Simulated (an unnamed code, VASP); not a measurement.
# Cross-check of Si between VASP and the unnamed code

Wanted: the spread between two codes on one cell, functional and k mesh. The start cell is built, not measured: Sites of the SiGe structure (space group 216) filled with other elements, volume scaled by an estimate.

Method: plane waves, with VASP 6.6.1 beside it; relaxation of cell and atoms at r2SCAN, in the unnamed code.

### Step 1. The structure

The structure is cubic, space group Fd-3m (No. 227). The conventional cell has a = 5.420 Å, b = 5.420 Å, c = 5.420 Å, α = 90.00°, β = 90.00°, γ = 90.00°. Nearest to Si lie 4 Si at 2.35 Å. Sites of the SiGe structure (space group 216) filled with other elements, volume scaled by an estimate.

### Step 2. The unnamed code: relaxation of cell and atoms, r2SCAN

The unnamed code runs on its default PAW (the set named soft_2) files.

The relaxed volume is the usual yardstick between codes: its relative difference is about their pressure difference at one cell divided by the bulk modulus.

The input, input.yaml:

```yaml
crystal:
  lattice:
    - [0.0, 2.710002, 2.710002]
    - [2.710002, 0.0, 2.710002]
    - [2.710002, 2.710002, 0.0]
  atoms:
    - { symbol: Si, position: [0.5, 0.5, 0.5] }
    - { symbol: Si, position: [0.75, 0.75, 0.75] }
hamiltonian:
  xc: r2scan
  pseudopotentials: { kind: paw }
kpoints:
  mp_grid: { grid: [7, 7, 7] }
scf:
  occupations: { method: fermi_dirac, width: 0.05 }
relax:
  f_tol: 0.01
  max_steps: 60
  cell: { stress_tol: 0.05 }
output:
  forces: true
  stress: true
```

Run with:

```bash
> dft run input.yaml --threads 4 --pin off --max-ram 9216MiB --backend cpu --events-out ev --progress --plain --runs-dir out
```

Numbers of over 12 decimals in the logs are rounded to 6 here.

The log of the run:

```text
Engine: dft, aarch64-unknown-linux-gnu
Pseudopotentials: kind: paw
Pseudopotential: Si, paw, valence charge 4, recommended cutoff 500 eV (meta_gga), Si.paw
Functional definition: r2SCAN
  parameter k0 = 0.174
  parameter k1 = 0.065
  parameter a1 = 4.9479
  exchange = r2scan_x(k0 = k0, k1 = k1, a1 = a1)
  correlation = r2scan_c
Crystal: 2 atoms, lattice volume = 39.805 Å³
Basis set: ecut = 500 eV, 965 PW (Γ), exchange–correlation on 120×120×120 points (64 copies of the dense FFT grid, shifted against one another)
Bands: 8, of which v1, the nominal top of the filled ones, is band 4 counted from 1 (3 counted from 0)
Symmetry: 48 space group operations
Space group: Fd-3m (ITA 227), of the structure as read, at distance tolerance 3.4e-5 Å
k-points: 20 of 343
Non-local potential: Si, projectors of the file, l = 0: 2, l = 1: 2, l = 2: 2
PAW form: soft (Blöchl's): semilocal exchange-correlation on the pseudo side does not see the compensation charge
PAW frozen core: Si, regenerated for the run's functional (the file was generated under x = pbe(κ = 0.804, μ = 0.219515), c = pbe(β = 0.066725))
PAW one-centre angular grid: Si, 302 points (default); XC on 160 Gauss nodes
Initial density: superposition of atomic densities (neutral atoms: chi_scale 0, normalization atom), corrected by the library's trained network
Initial wavefunctions: pseudopotential atomic-orbital guess
Functional: x = r2scan, c = r2scan; τ floored in thin density (d = 2e-4 eV/Å³)
SCF iter   1: F=—  HF=-1278.106620 eV  |F-HF|=—  |Δ(HF+E_count)|=         —  Δρ=3.21e-3  dr2=2.88e-3  dr2_τ=1.28e-2  ethr=1.77e-3  ⟨swp⟩=5.8  Hψ=1462  notcnv=0
preconditioner: auto → none  [insulator: Δε(μ)=0.716 eV  Ē_g=10.119 eV  σ=0.050 eV  W_gap=1.00  n_scr=8 (ndim 8)  ℏωp=16.6 eV  f_vac=0.000  D(μ)=0.00/eV (n_scr^D=0)  ε∞_Penn≈3.7]
SCF iter   2: F=—  HF=-1278.122826 eV  |F-HF|=—  |Δ(HF+E_count)|=   1.62e-2  Δρ=1.92e-3  dr2=9.52e-4  dr2_τ=5.14e-6  ethr=3.60e-5  ⟨swp⟩=2.0  Hψ=480  notcnv=0
SCF iter   3: F=—  HF=-1278.122804 eV  |F-HF|=—  |Δ(HF+E_count)|=   2.23e-5  Δρ=3.11e-4  dr2=2.34e-5  dr2_τ=7.08e-7  ethr=1.19e-5  ⟨swp⟩=1.1  Hψ=168  notcnv=0
SCF iter   4: F=—  HF=-1278.122812 eV  |F-HF|=—  |Δ(HF+E_count)|=   8.61e-6  Δρ=5.90e-5  dr2=5.89e-7  dr2_τ=6.93e-9  ethr=2.92e-7  ⟨swp⟩=2.1  Hψ=236  notcnv=0
iter 5 did not close the SCF: its close was put off for the readings that it lacked (scf_convergence_deferred on its scf_iter line)
SCF iter   5: F=-1278.122813 eV  HF=-1278.122813 eV  |F-HF|=3.10e-8  |Δ(HF+E_count)|=   8.62e-7  Δρ=1.45e-5  dr2=4.33e-8  dr2_τ=4.00e-10  ethr=7.36e-9  ⟨swp⟩=2.4  Hψ=247  notcnv=0
SCF iter   6: F=-1278.122813 eV  HF=-1278.122813 eV  |F-HF|=2.04e-10  |Δ(HF+E_count)|=   3.52e-8  Δρ=1.17e-6  dr2=2.88e-10  dr2_τ=1.19e-12  ethr=5.41e-10  ⟨swp⟩=2.0  Hψ=561  notcnv=0
SCF 1 converged in 6 iterations: F = -1278.122813 eV  dr2 = 2.88e-10
  greatest PAW one-centre occupation: 0.644 electrons in one spin orbital (limit 2), on the Si atom at site 1 (counted from 0), in its partial waves of l = 0
relax step   1: F+E_penalty+E_count = -1278.12281323 eV  Δ(F+E_penalty+E_count) = +0.000e0 eV  max|allowed force component| = 9.252e-18 eV/Å  Δτ_max = 0.0000 Å  P = +1.360 GPa  Ω = 39.805 Å³  (6 SCF iters, dr2 threshold 1.00e-7 eV, accepted)
[...]
relax step   2: F+E_penalty+E_count = -1278.12498319 eV  Δ(F+E_penalty+E_count) = -2.170e-3 eV  max|allowed force component| = 1.203e-16 eV/Å  Δτ_max = 0.0000 Å  P = +0.277 GPa  Ω = 40.237 Å³  energy of the carried Pulay correction = -2.135e-5 eV  (4 SCF iters, dr2 threshold 2.00e-7 eV, accepted)
[...]
relax step   3: F+E_penalty+E_count = -1278.12507630 eV  Δ(F+E_penalty+E_count) = -9.311e-5 eV  max|allowed force component| = 6.014e-17 eV/Å  Δτ_max = 0.0000 Å  P = +0.006 GPa  Ω = 40.348 Å³  energy of the carried Pulay correction = -2.682e-5 eV  (3 SCF iters, dr2 threshold 1.92e-7 eV, accepted)
[...]
relax step   4: F+E_penalty+E_count = -1278.12510213 eV  Δ(F+E_penalty+E_count) = -2.583e-5 eV  max|allowed force component| = 5.667e-17 eV/Å  Δτ_max = 0.0000 Å  P = +0.005 GPa  Ω = 40.348 Å³  stress off target by 5.28e-3 GPa  SCF on the basis re-selected at this cell (its energy is not comparable with the rows above)  (3 SCF iters)
basis re-selected at this cell: Δ(F+E_penalty+E_count) = -2.583e-5 eV, ΔP = -0.001 GPa vs the last step (what re-selecting the basis moved, of the pressure what is left beyond the Pulay correction that the steps carried, after the strain that the cell walked since its last selection, with what the two solves' SCF thresholds leave and, on support functions, any second-order correction that the steps lacked; it is no m [...]
SCF converged after 3 iterations
Free energy (F): -1278.125102 eV
Harris-Foulkes:  -1278.125102 eV  (|F-HF|=2.14e-10)
Internal energy: -1278.125092 eV  (E = F + TS)
E sigma→0 (E₀):  -1278.125097 eV
Entropy (-TS):   -0.000010 eV (-0.005 meV/atom)
Fermi energy:    6.445401 eV
--- Per-component energies (eV) ---
  E_band       = 6.433570
  E_kinetic    = 80.836124
  E_local      = -53.824274  (includes V_loc(G=0)·N_el)
  E_nonlocal   = 49.985609
  E_hartree    = 15.011214
  E_xc         = -103.010296
  E_vxc        = -99.484273  (∫ρ·V_xc dr)
  E_paw        = -1039.020175  (= ΣΔE_a)
  E_vpaw       = -4.993146  (= ΣTr[D̂ρ^β])
  E_aug_tail   = 0.000009  (compensation charges beyond the density's cutoff)
  E_vtau       = 3.891087  (kinetic-family band-sum trace: ∫τ·v_τ [+ j·A + Jᵃ·Aᵃ] dr)
  E_ewald      = -227.950437
  E_core_change = -0.152866  (= ΣΔE_core)
  E_smearing   = -0.000010  (= −TS)
  E_closure    = 0.000000  (closes the sum)
  Σ components = -1278.125102   (vs F -1278.125102, Δ=0.00e0)
--- Forces (eV/Å), atoms counted from 1 ---
  atom   1  Si     0.00000000    -0.00000000    -0.00000000
  atom   2  Si    -0.00000000     0.00000000     0.00000000
  max |Σ_I F_I| component: 4.16e-17 eV/Å
--- Stress (GPa, compression-positive) ---
        0.005281      -0.000000      -0.000000
       -0.000000       0.005281      -0.000000
       -0.000000      -0.000000       0.005281
  P = ⅓ Tr σ = 0.0053 GPa (0.053 kbar)
--- Relaxed structure (3 steps of the walk, 3 accepted, 1 SCFs on fresh bases) ---
  F+E_penalty+E_count = -1278.12510213 eV   max|allowed force component| = 5.667e-17 eV/Å   (the final SCF, on the basis selected at the relaxed cell)
  cell:  # Å, volume = 40.3484 Å³
    - [0, 2.722275, 2.722275]
    - [2.722275, 0, 2.722275]
    - [2.722275, 2.722275, 0]
  atoms:
    - { symbol: Si, position: [0.5, 0.5, 0.5] }
    - { symbol: Si, position: [0.750000, 0.750000, 0.750000] }
```

Elapsed: 1.9 s, on 4 threads of Arm Neoverse V2, shared host; peak memory 0.39 GiB; 5 s of CPU time.

### Step 3. VASP: relaxation of cell and atoms, r2SCAN

The same cell, functional, mesh and smearing now go to VASP, with its own data sets and cutoff.

Lines of VASP's logs that name or quote its potential files are left out.

The input, INCAR:

```
SYSTEM = Si
PREC = Accurate
ENCUT = 400
EDIFF = 1E-06
NELM = 100
ISMEAR = -1
SIGMA = 0.05
LREAL = .FALSE.
ALGO = Normal
METAGGA = R2SCAN
LASPH = .TRUE.
LORBIT = 11
LWAVE = .FALSE.
LCHARG = .FALSE.
IBRION = 2
NSW = 60
ISIF = 3
EDIFFG = -0.01
```

The input, POSCAR:

```
Si
1.0
    0.0000000000      2.7100020000      2.7100020000
    2.7100020000      0.0000000000      2.7100020000
    2.7100020000      2.7100020000      0.0000000000
Si
2
Direct
    0.5000000000      0.5000000000      0.5000000000
    0.7500000000      0.7500000000      0.7500000000
```

The input, KPOINTS:

```
Automatic mesh
0
Gamma
7 7 7
0 0 0
```

PAW data sets: Si (PBE family, release 64).

Run with:

```bash
> mpirun -np 1 vasp_std
```

The log of the run:

```text
[banner, memory and clock lines left out]
running    1 mpi-ranks, on    1 nodes
 distrk:  each k-point on    1 cores,    1 groups
 distr:  one band on    1 cores,    1 groups

 POSCAR found type information on POSCAR Si
 POSCAR found :  1 types and       2 ions
|                                                                             |
|               ----> ADVICE to this user running VASP <----                  |
|                                                                             |
|     You enforced a specific xc type in the INCAR file but a different       |
|     [... a line on the potential file left out ...]
|     I HOPE YOU KNOW WHAT YOU ARE DOING!                                     |
|                                                                             |

 LDA part: xc-table for (None), standard interpolation
 POSCAR, INCAR and KPOINTS ok, starting setup
 FFT: planning ... GRIDC
 FFT: planning ... GRID_SOFT
 FFT: planning ... GRID
 WAVECAR not read
 entering main loop
       N       E                     dE             d eps       ncg     rms          rms(c)
DAV:   1    -0.610635047691E+00   -0.61064E+00   -0.31531E+03   320   0.685E+02
DAV:   2    -0.184963919890E+02   -0.17886E+02   -0.17670E+02   504   0.801E+01
DAV:   3    -0.187069156588E+02   -0.21052E+00   -0.21052E+00   416   0.114E+01
DAV:   4    -0.187080150801E+02   -0.10994E-02   -0.10994E-02   528   0.890E-01
DAV:   5    -0.187080153202E+02   -0.24016E-06   -0.24048E-06   416   0.142E-02    0.607E+00
DAV:   6    -0.175456096278E+02    0.11624E+01   -0.14518E-01   384   0.285E+00    0.420E+00
DAV:   7    -0.175423817865E+02    0.32278E-02   -0.16393E-01   392   0.257E+00    0.326E-01
DAV:   8    -0.175413157809E+02    0.10660E-02   -0.50261E-03   408   0.505E-01    0.385E-01
DAV:   9    -0.175414413935E+02   -0.12561E-03   -0.31385E-04   472   0.185E-01    0.640E-02
DAV:  10    -0.175414576476E+02   -0.16254E-04   -0.50449E-06   464   0.224E-02    0.714E-03
DAV:  11    -0.175414628405E+02   -0.51929E-05   -0.85624E-07   360   0.827E-03    0.172E-03
DAV:  12    -0.175414626542E+02    0.18634E-06   -0.38865E-08   264   0.155E-03
   1 F= -.17541463E+02 E0= -.17541457E+02  d E =-.175415E+02
 curvature:   0.00 expect dE= 0.000E+00 dE for cont linesearch  0.000E+00
 trial: gam= 0.00000 g(F)=  0.353E-45 g(S)=  0.553E-02 ort = 0.000E+00 (trialstep = 0.100E+01)
 search vector abs. value=  0.553E-02
 bond charge predicted
       N       E                     dE             d eps       ncg     rms          rms(c)
DAV:   1    -0.175428731483E+02   -0.14103E-02   -0.81960E-02   360   0.166E+00    0.302E-01
DAV:   2    -0.175424879821E+02    0.38517E-03   -0.20569E-03   408   0.321E-01    0.193E-01
DAV:   3    -0.175420281681E+02    0.45981E-03   -0.10563E-03   400   0.188E-01    0.643E-02
DAV:   4    -0.175420291663E+02   -0.99827E-06   -0.14115E-05   472   0.348E-02    0.548E-02
DAV:   5    -0.175420189257E+02    0.10241E-04   -0.76412E-06   424   0.213E-02    0.113E-02
DAV:   6    -0.175420202764E+02   -0.13506E-05   -0.20679E-07   264   0.407E-03    0.161E-03
DAV:   7    -0.175420203948E+02   -0.11847E-06   -0.12812E-08   264   0.121E-03
   2 F= -.17542020E+02 E0= -.17542017E+02  d E =-.557741E-03
 trial-energy change:   -0.000558  1 .order   -0.000616   -0.005528    0.004296
 step:   0.5539(harm=  0.5627)  dis= 0.00000  next Energy=   -17.542984 (dE=-0.152E-02)
 bond charge predicted
       N       E                     dE             d eps       ncg     rms          rms(c)
DAV:   1    -0.175431412201E+02   -0.11209E-02   -0.16355E-02   360   0.745E-01    0.135E-01
DAV:   2    -0.175430621923E+02    0.79028E-04   -0.38905E-04   400   0.142E-01    0.860E-02
DAV:   3    -0.175429723478E+02    0.89844E-04   -0.21514E-04   384   0.847E-02    0.298E-02
DAV:   4    -0.175429744093E+02   -0.20614E-05   -0.28720E-06   432   0.158E-02    0.251E-02
DAV:   5    -0.175429794139E+02   -0.50047E-05   -0.14438E-06   280   0.950E-03    0.549E-03
DAV:   6    -0.175429788166E+02    0.59736E-06   -0.89457E-08   200   0.268E-03
   3 F= -.17542979E+02 E0= -.17542974E+02  d E =-.151616E-02
 curvature:  -0.28 expect dE=-0.299E-07 dE for cont linesearch -0.299E-07
 trial: gam=-0.00437 g(F)=  0.267E-45 g(S)=  0.106E-06 ort = 0.243E-04 (trialstep = 0.911E+00)
 search vector abs. value=  0.102E-09
 reached required accuracy - stopping structural energy minimisation
```

From OUTCAR (step 3):

```text
ion  position               nearest neighbor table
   1  0.500  0.500  0.500-   2 2.35   2 2.35   2 2.35   2 2.35
   2  0.750  0.750  0.750-   1 2.35   1 2.35   1 2.35   1 2.35

  LATTYP: Found a face centered cubic cell.
 ALAT       =     5.4200040000

 Subroutine GETGRP returns: Found 48 space group operations
 (whereof 24 operations were pure point group operations)

The static configuration has the point symmetry T_d .
 The point group associated with its full space group is O_h .

 Found     20 irreducible k-points:

   k-points           NKPTS =     20   k-points in BZ     NKDIM =     20   number of bands    NBANDS=      8

   dimension x,y,z NGX =    28 NGY =   28 NGZ =   28
   dimension x,y,z NGXF=    56 NGYF=   56 NGZF=   56

   ENCUT  =  400.0 eV  29.40 Ry    5.42 a.u.   6.25  6.25  6.25*2*pi/ulx,y,z

   NELECT =       8.0000    total number of electrons

 k-points in reciprocal lattice and weights: Automatic mesh
   0.00000000  0.00000000  0.00000000       0.003
   0.14285714  0.00000000  0.00000000       0.023
   0.28571429  0.00000000  0.00000000       0.023
   0.42857143  0.00000000  0.00000000       0.023
   0.14285714  0.14285714  0.00000000       0.017
   0.28571429  0.14285714  0.00000000       0.070
   0.42857143  0.14285714  0.00000000       0.070
  -0.42857143  0.14285714  0.00000000       0.070
  -0.28571429  0.14285714  0.00000000       0.070
[...]
-0.42857143  0.42857143  0.14285714       0.070
  -0.28571429  0.42857143  0.14285714       0.070

 average (electrostatic) potential at core
       1 -86.2281       2 -86.2281

 E-fermi :   6.0622

 k-point     1 :       0.0000    0.0000    0.0000
  band No.  band energies     occupation
      1      -6.8015      2.00000
      2       5.6884      1.99887
      3       5.6884      1.99887
      4       5.6884      1.99887
      5       8.4440      0.00000
      6       8.4440      0.00000
      7       8.4440      0.00000
      8       9.6144      0.00000

 k-point     2 :       0.1429    0.0000    0.0000
  band No.  band energies     occupation
      1      -6.5226      2.00000
      2       3.7086      2.00000
      3       5.3126      2.00000
      4       5.3126      2.00000
      5       8.4252      0.00000
      6       8.9945      0.00000
      7       8.9945      0.00000
      8      11.2440      0.00000

 k-point     3 :       0.2857    0.0000    0.0000
  band No.  band energies     occupation
      1      -5.7191      2.00000
      2       0.9720      2.00000
      3       4.7663      2.00000
      4       4.7663      2.00000
      5       7.9182      0.00000
      6       9.4767      0.00000
      7       9.4767      0.00000
      8      13.5925      0.00000

  Total        0.0012129      0.0012129      0.0012129      0.0000000      0.0000000     -0.0000000
  in kB        0.0482815      0.0482815      0.0482815      0.0000000      0.0000000     -0.0000000
  external PRESSURE =       0.0482815 kB  Pullay stress =       0.0000000 kB

  energy-cutoff  :      400.00
  volume of cell :       40.25
      direct lattice vectors                 reciprocal lattice vectors
     0.000000000  2.720009995  2.720009995    -0.183822854  0.183822854  0.183822854
     2.720009995  0.000000000  2.720009995     0.183822854 -0.183822854  0.183822854
     2.720009995  2.720009995  0.000000000     0.183822854  0.183822854 -0.183822854

 POSITION                                       TOTAL-FORCE (eV/Angst)
 -----------------------------------------------------------------------------------
      2.72001      2.72001      2.72001         0.000000      0.000000      0.000000
      4.08001      4.08001      4.08001        -0.000000     -0.000000     -0.000000
 -----------------------------------------------------------------------------------
    total drift:                                0.000000      0.000000     -0.000000

  FREE ENERGIE OF THE ION-ELECTRON SYSTEM (eV)
  ---------------------------------------------------
  free  energy   TOTEN  =       -17.5429788166 eV

  energy  without entropy=      -17.5429700250  energy(sigma->0) =      -17.54297442

 reached required accuracy - stopping structural energy minimisation

 total charge
# of ion       s       p       d       tot
------------------------------------------
    1        0.744   0.963   0.000   1.707
    2        0.744   0.963   0.000   1.707
--------------------------------------------------
tot          1.488   1.925   0.000   3.414

[... 3 further parts left out ...]
```

CONTCAR:

```
Si
   1.00000000000000
     0.0000000000000000    2.7200099954794390    2.7200099954794390
     2.7200099954794390    0.0000000000000000    2.7200099954794390
     2.7200099954794390    2.7200099954794390    0.0000000000000000
  Si
     2
Direct
     0.5000000000000000    0.5000000000000000    0.5000000000000000
     0.7500000000000000    0.7500000000000000    0.7500000000000000
```

### Step 4. Differences

Known differences besides the potentials themselves: VASP keeps PBE cores, the unnamed code makes them for the functional; both relaxations stop at a tolerance, which leaves soft axes loose, and VASP keeps its plane-wave basis; the cutoff is 500 eV in the unnamed code and 400 eV in VASP; the unnamed code adds a Pulay correction to the stress that steers its cell, VASP none. Total energies have different zeros and are not compared.

The two programs side by side:

| quantity | unnamed code | VASP | difference |
| --- | --- | --- | --- |
| volume (Å³) | 40.35 | 40.25 | +0.25 % |
| edge a after relaxation, in the typed setting (Å) | 3.850 | 3.847 | +0.08 % |

The walks stopped with 0.01 GPa left in the unnamed code and 0.00 GPa in VASP; each walk ends within a tolerance, so the volume difference is uncertain by about these residues over the bulk modulus, most in soft cells.

### Step 5. Summary of results

```yaml
difference_in_volume_relaxation_of_cell_and_atoms_r2scan: 0.25 %
```

What this shows: The difference in volume is 0.25 % (relaxation of cell and atoms, r2SCAN), within the 1.2 % picked in this series as the mark of a large difference, as far as the stopping tolerances let one tell. How closely two codes agree says nothing of how well the functional describes the real material.

[Lines on the potential files, build, host, timing and source positions are cut from VASP's logs without a mark.]

[Logs are printed without paths, hosts, clocks, repeated set-up lines and the standing remarks that a program may print on its own settings, such as how far it seeks lower states.]

[Hosts, paths, dates, database ids (printed as entryN), source tags and the programs' standing remarks are cut or masked in the printed files.]
